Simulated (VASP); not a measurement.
# CrCl3 (R-3) in VASP: single point with PBE+D3(BJ)

Aim: the single point of CrCl3 with PBE+D3(BJ).

Everything below comes from runs of VASP 6.6.1. Logs are shortened: lines on timing, memory, paths and dates and some standing lists are left out, and cuts for length are marked.

## 1. Starting point

The structure is trigonal, space group R-3 (No. 148). The conventional cell has a = 5.996 Å, b = 5.996 Å, c = 17.885 Å, α = 90.00°, β = 90.00°, γ = 120.00°. Cr (site symmetry 3) is surrounded by 6 Cl at 2.35 Å. Around Cl (site symmetry 1) lie 2 Cr at 2.35 Å.

The cell is a database's computed one.

## 2. Single point, PBE+D3(BJ), collinear spin, typed start

INCAR

```
SYSTEM = CrCl3
ALGO = Normal
EDIFF = 1E-6
ENCUT = 520
GGA = PE
ISIF = 2
ISMEAR = 0
ISPIN = 2
IVDW = 12
LASPH = .TRUE.
LCHARG = .FALSE.
LMAXMIX = 4
LORBIT = 11
LREAL = .FALSE.
LWAVE = .FALSE.
MAGMOM = 3 3 0 0 0 0 0 0
NBANDS = 47
NELM = 150
PREC = Accurate
SIGMA = 0.1
```

KPOINTS

```
k-points
0
G
  3 3 3
  0 0 0
```

POSCAR

```
CrCl3
1.0
    2.9980549800      1.7309278200      5.9617362000
   -2.9980549800      1.7309278200      5.9617362000
    0.0000000000     -3.4618556500      5.9617362000
Cr Cl
2 6
Direct
    0.3334694200      0.3334694200      0.3334694200
    0.6665306100      0.6665306100      0.6665306100
    0.7189921700      0.0743753200      0.4306540800
    0.9256246700      0.5693458900      0.2810078000
    0.0743753200      0.4306540800      0.7189921700
    0.5693458900      0.2810078000      0.9256246700
    0.2810078000      0.9256246700      0.5693458900
    0.4306540800      0.7189921700      0.0743753200
```

Potentials or basis: VASP PAW PBE potentials, release 64 (Cr_pv, Cl).

On the command line:

```sh
$ cat potpaw_PBE.64/Cr_pv/POTCAR potpaw_PBE.64/Cl/POTCAR > POTCAR
$ mpirun -np 1 vasp_std > vasp.out
```

OUTCAR:

```text
SYSTEM = CrCl3
   EDIFF = 1E-6
   ENCUT = 520
   GGA = PE
   ISIF = 2
   ISMEAR = 0
   ISPIN = 2
   IVDW = 12
   LASPH = .TRUE.
   LORBIT = 11
   LREAL = .FALSE.
   NELM = 150
   PREC = Accurate
 IVDW          = 12

 ion  position               nearest neighbor table
   1  0.333  0.333  0.333-   8 2.35   5 2.35   3 2.35   6 2.35   7 2.35   4 2.35
   2  0.667  0.667  0.667-   6 2.35   4 2.35   7 2.35   8 2.35   3 2.35   5 2.35
   3  0.719  0.074  0.431-   1 2.35   2 2.35
   4  0.926  0.569  0.281-   2 2.35   1 2.35
   5  0.074  0.431  0.719-   1 2.35   2 2.35
   6  0.569  0.281  0.926-   2 2.35   1 2.35
   7  0.281  0.926  0.569-   2 2.35   1 2.35
   8  0.431  0.719  0.074-   1 2.35   2 2.35

  LATTYP: Found a trigonal (rhomboedric) cell.
 ALAT       =     6.8939642659
 COS(alpha) =     0.6217568031

  Lattice vectors:

 A1 = (   2.9980549800,   1.7309278200,   5.9617362000)
 A2 = (  -2.9980549800,   1.7309278200,   5.9617362000)
 A3 = (   0.0000000000,  -3.4618556500,   5.9617362000)

Analysis of symmetry for initial positions (statically):
=====================================================================
 Subroutine PRICEL returns:
 Original cell was already a primitive cell.

 Routine SETGRP: Setting up the symmetry group for a
 trigonal (rhombohedral) supercell.

 Subroutine GETGRP returns: Found  6 space group operations
 (whereof  6 operations were pure point group operations)
 out of a pool of 12 trial point group operations.

The static configuration has the point symmetry S_6 .

Analysis of symmetry for dynamics (positions and initial velocities):
=====================================================================
 Subroutine PRICEL returns:
 Original cell was already a primitive cell.

 Routine SETGRP: Setting up the symmetry group for a
 trigonal (rhombohedral) supercell.

 Subroutine GETGRP returns: Found  6 space group operations
 (whereof  6 operations were pure point group operations)
 out of a pool of 12 trial point group operations.

The dynamic configuration has the point symmetry S_6 .

Analysis of structural, dynamic, and magnetic symmetry:
=====================================================================
 Subroutine PRICEL returns:
 Original cell was already a primitive cell.

 Routine SETGRP: Setting up the symmetry group for a
 trigonal (rhombohedral) supercell.

 Subroutine GETGRP returns: Found  6 space group operations
 (whereof  6 operations were pure point group operations)
 out of a pool of 12 trial point group operations.
[... 137 lines left out ...]
  ext. energy  EPLUGINS =         0.00000000
  ---------------------------------------------------
  free energy    TOTEN  =       -39.15191969 eV

  energy without entropy =      -39.15191969  energy(sigma->0) =      -39.15191969

 E-fermi :   2.3298     XC(G=0):  -8.7492

 val. band max:        1.7132253561   @ k =  -0.3333   0.3333   0.3333
 cond. band min:       3.4963594334   @ k =  -0.3333   0.3333   0.0000
 fundamental gap:      1.7831340773
 Fermi energy:         2.3298055071

 spin component 1

 k-point     1 :       0.0000    0.0000    0.0000
  band No.  band energies     occupation
      1     -42.2459      1.00000
      2     -42.2459      1.00000
      3     -42.2431      1.00000
      4     -42.2391      1.00000
      5     -42.2311      1.00000
      6     -42.2311      1.00000
[... 277 lines left out ...]
     44       9.8985      0.00000
     45      10.0501      0.00000
 Fermi energy:         2.3298055071

 spin component 2

 k-point     1 :       0.0000    0.0000    0.0000
  band No.  band energies     occupation
      1     -39.3255      1.00000
      2     -39.3255      1.00000
      3     -39.3221      1.00000
      4     -39.3166      1.00000
      5     -39.3074      1.00000
      6     -39.3074      1.00000
[... 277 lines left out ...]
     44      10.5047      0.00000
     45      10.7277      0.00000
 [bands above 45 left out]

------------------------ aborting loop because EDIFF is reached ----------------------------------------

 Edisp (eV)   -1.93455

 E8    (eV) :    -0.7168

  FORCE on cell =-STRESS in cart. coord.  units (eV):
  Direction    XX          YY          ZZ          XY          YZ          ZX
  --------------------------------------------------------------------------------------
  -------------------------------------------------------------------------------------
  Total      -1.03804    -1.03804    -1.08005     0.00000     0.00000     0.00000
  in kB      -8.95943    -8.95943    -9.32208     0.00000     0.00000     0.00000
  external pressure =       -9.08 kB  Pullay stress =        0.00 kB

 VOLUME and BASIS-vectors are now :
 -----------------------------------------------------------------------------
  energy-cutoff  :      520.00
  volume of cell :      185.63
      direct lattice vectors                 reciprocal lattice vectors
     2.998054980  1.730927820  5.961736200     0.166774793  0.096287473  0.055912124
    -2.998054980  1.730927820  5.961736200    -0.166774793  0.096287473  0.055912124
     0.000000000 -3.461855650  5.961736200     0.000000000 -0.192574947  0.055912124

 POSITION                                       TOTAL-FORCE (eV/Angst)
 -----------------------------------------------------------------------------------
      0.00000     -0.00000      5.96417        -0.000000      0.000000     -0.008718
      0.00000     -0.00000     11.92104        -0.000000     -0.000000      0.008718
      1.93260     -0.11760      7.29729         0.000545     -0.004853     -0.021860
      1.06814      1.61488     10.58791         0.004475     -0.001954      0.021860
     -1.06814     -1.61488      7.29729        -0.004475      0.001954     -0.021860
      0.86445     -1.73248     10.58791        -0.003930     -0.002898      0.021860
     -1.93260      0.11760     10.58791        -0.000545      0.004853      0.021860
     -0.86445      1.73248      7.29729         0.003930      0.002898     -0.021860
 -----------------------------------------------------------------------------------
    total drift:                               -0.000000      0.000000      0.000721

  FREE ENERGIE OF THE ION-ELECTRON SYSTEM (eV)
  ---------------------------------------------------
  free  energy   TOTEN  =       -41.0864698784 eV

  energy  without entropy=      -41.0864698784  energy(sigma->0) =      -41.08646988

 total charge

# of ion       s       p       d       tot
------------------------------------------
    1        0.265   6.269   4.008  10.543
    2        0.265   6.269   4.008  10.543
    3        1.605   3.517   0.000   5.121
    4        1.605   3.517   0.000   5.121
    5        1.605   3.517   0.000   5.121
    6        1.605   3.517   0.000   5.121
    7        1.605   3.517   0.000   5.121
    8        1.605   3.517   0.000   5.121
--------------------------------------------------
tot         10.158  33.639   8.016  51.813

 magnetization (x)

# of ion       s       p       d       tot
------------------------------------------
    1        0.029   0.030   2.805   2.864
    2        0.029   0.030   2.805   2.864
    3       -0.000  -0.020   0.000  -0.020
    4       -0.000  -0.020   0.000  -0.020
    5       -0.000  -0.020   0.000  -0.020
    6       -0.000  -0.020   0.000  -0.020
    7       -0.000  -0.020   0.000  -0.020
    8       -0.000  -0.020   0.000  -0.020
--------------------------------------------------
tot          0.056  -0.059   5.610   5.608
```

stdout:

```text
POSCAR found type information on POSCAR CrCl
 POSCAR found :  2 types and       8 ions
 scaLAPACK will be used
 LDA part: xc-table for (Slater+PW92), standard interpolation
 POSCAR, INCAR and KPOINTS ok, starting setup
 FFT: planning ... GRIDC
 FFT: planning ... GRID_SOFT
 FFT: planning ... GRID
 WAVECAR not read
 entering main loop
```

Run time: 5.7 min. Hardware: 1 thread of AMD EPYC 7R43 (Zen 3), shared host; peak memory 0.47 GiB.

Results:

| Property | Result |
| --- | --- |
| Free energy | -41.0865 eV |
| Pressure | -0.9 GPa |
| Largest force | 0.022 eV/Å |
| Band gap on the k mesh | 1.78 eV, indirect (least direct gap 1.79 eV) |
| Net moment | 6.00 μB per cell |
| Site moments | Cr +2.86; Cl -0.02 μB |
| Valence electrons inside the program's atomic spheres | Cr 10.54; Cl 5.12 |
| Dispersion energy per atom | -0.242 eV |

Forces on the atoms (eV/Å):
```
Cr   0.000  0.000 -0.009
Cr   0.000  0.000  0.009
Cl   0.001 -0.005 -0.022
Cl   0.004 -0.002  0.022
Cl  -0.004  0.002 -0.022
Cl  -0.004 -0.003  0.022
Cl  -0.001  0.005  0.022
Cl   0.004  0.003 -0.022
```

Levels at points of the mesh, in eV from the valence-band top:
Spin up:
```
           k point  band 33  band 34  band 35  band 36  band 37  band 38  band 39  band 40
(0.00, 0.00, 0.00)    -0.46    -0.44    -0.20    -0.20     1.92     1.92     2.09     2.09
```
Spin down:
```tsv
k point	band 28	band 29	band 30	band 31	band 32	band 33
(0.00, 0.00, 0.00)	-1.28	-1.19	-1.19	2.32	2.32	2.39
```

Caveat: an odd mesh through Γ misses points on the zone boundary, where band edges often lie.
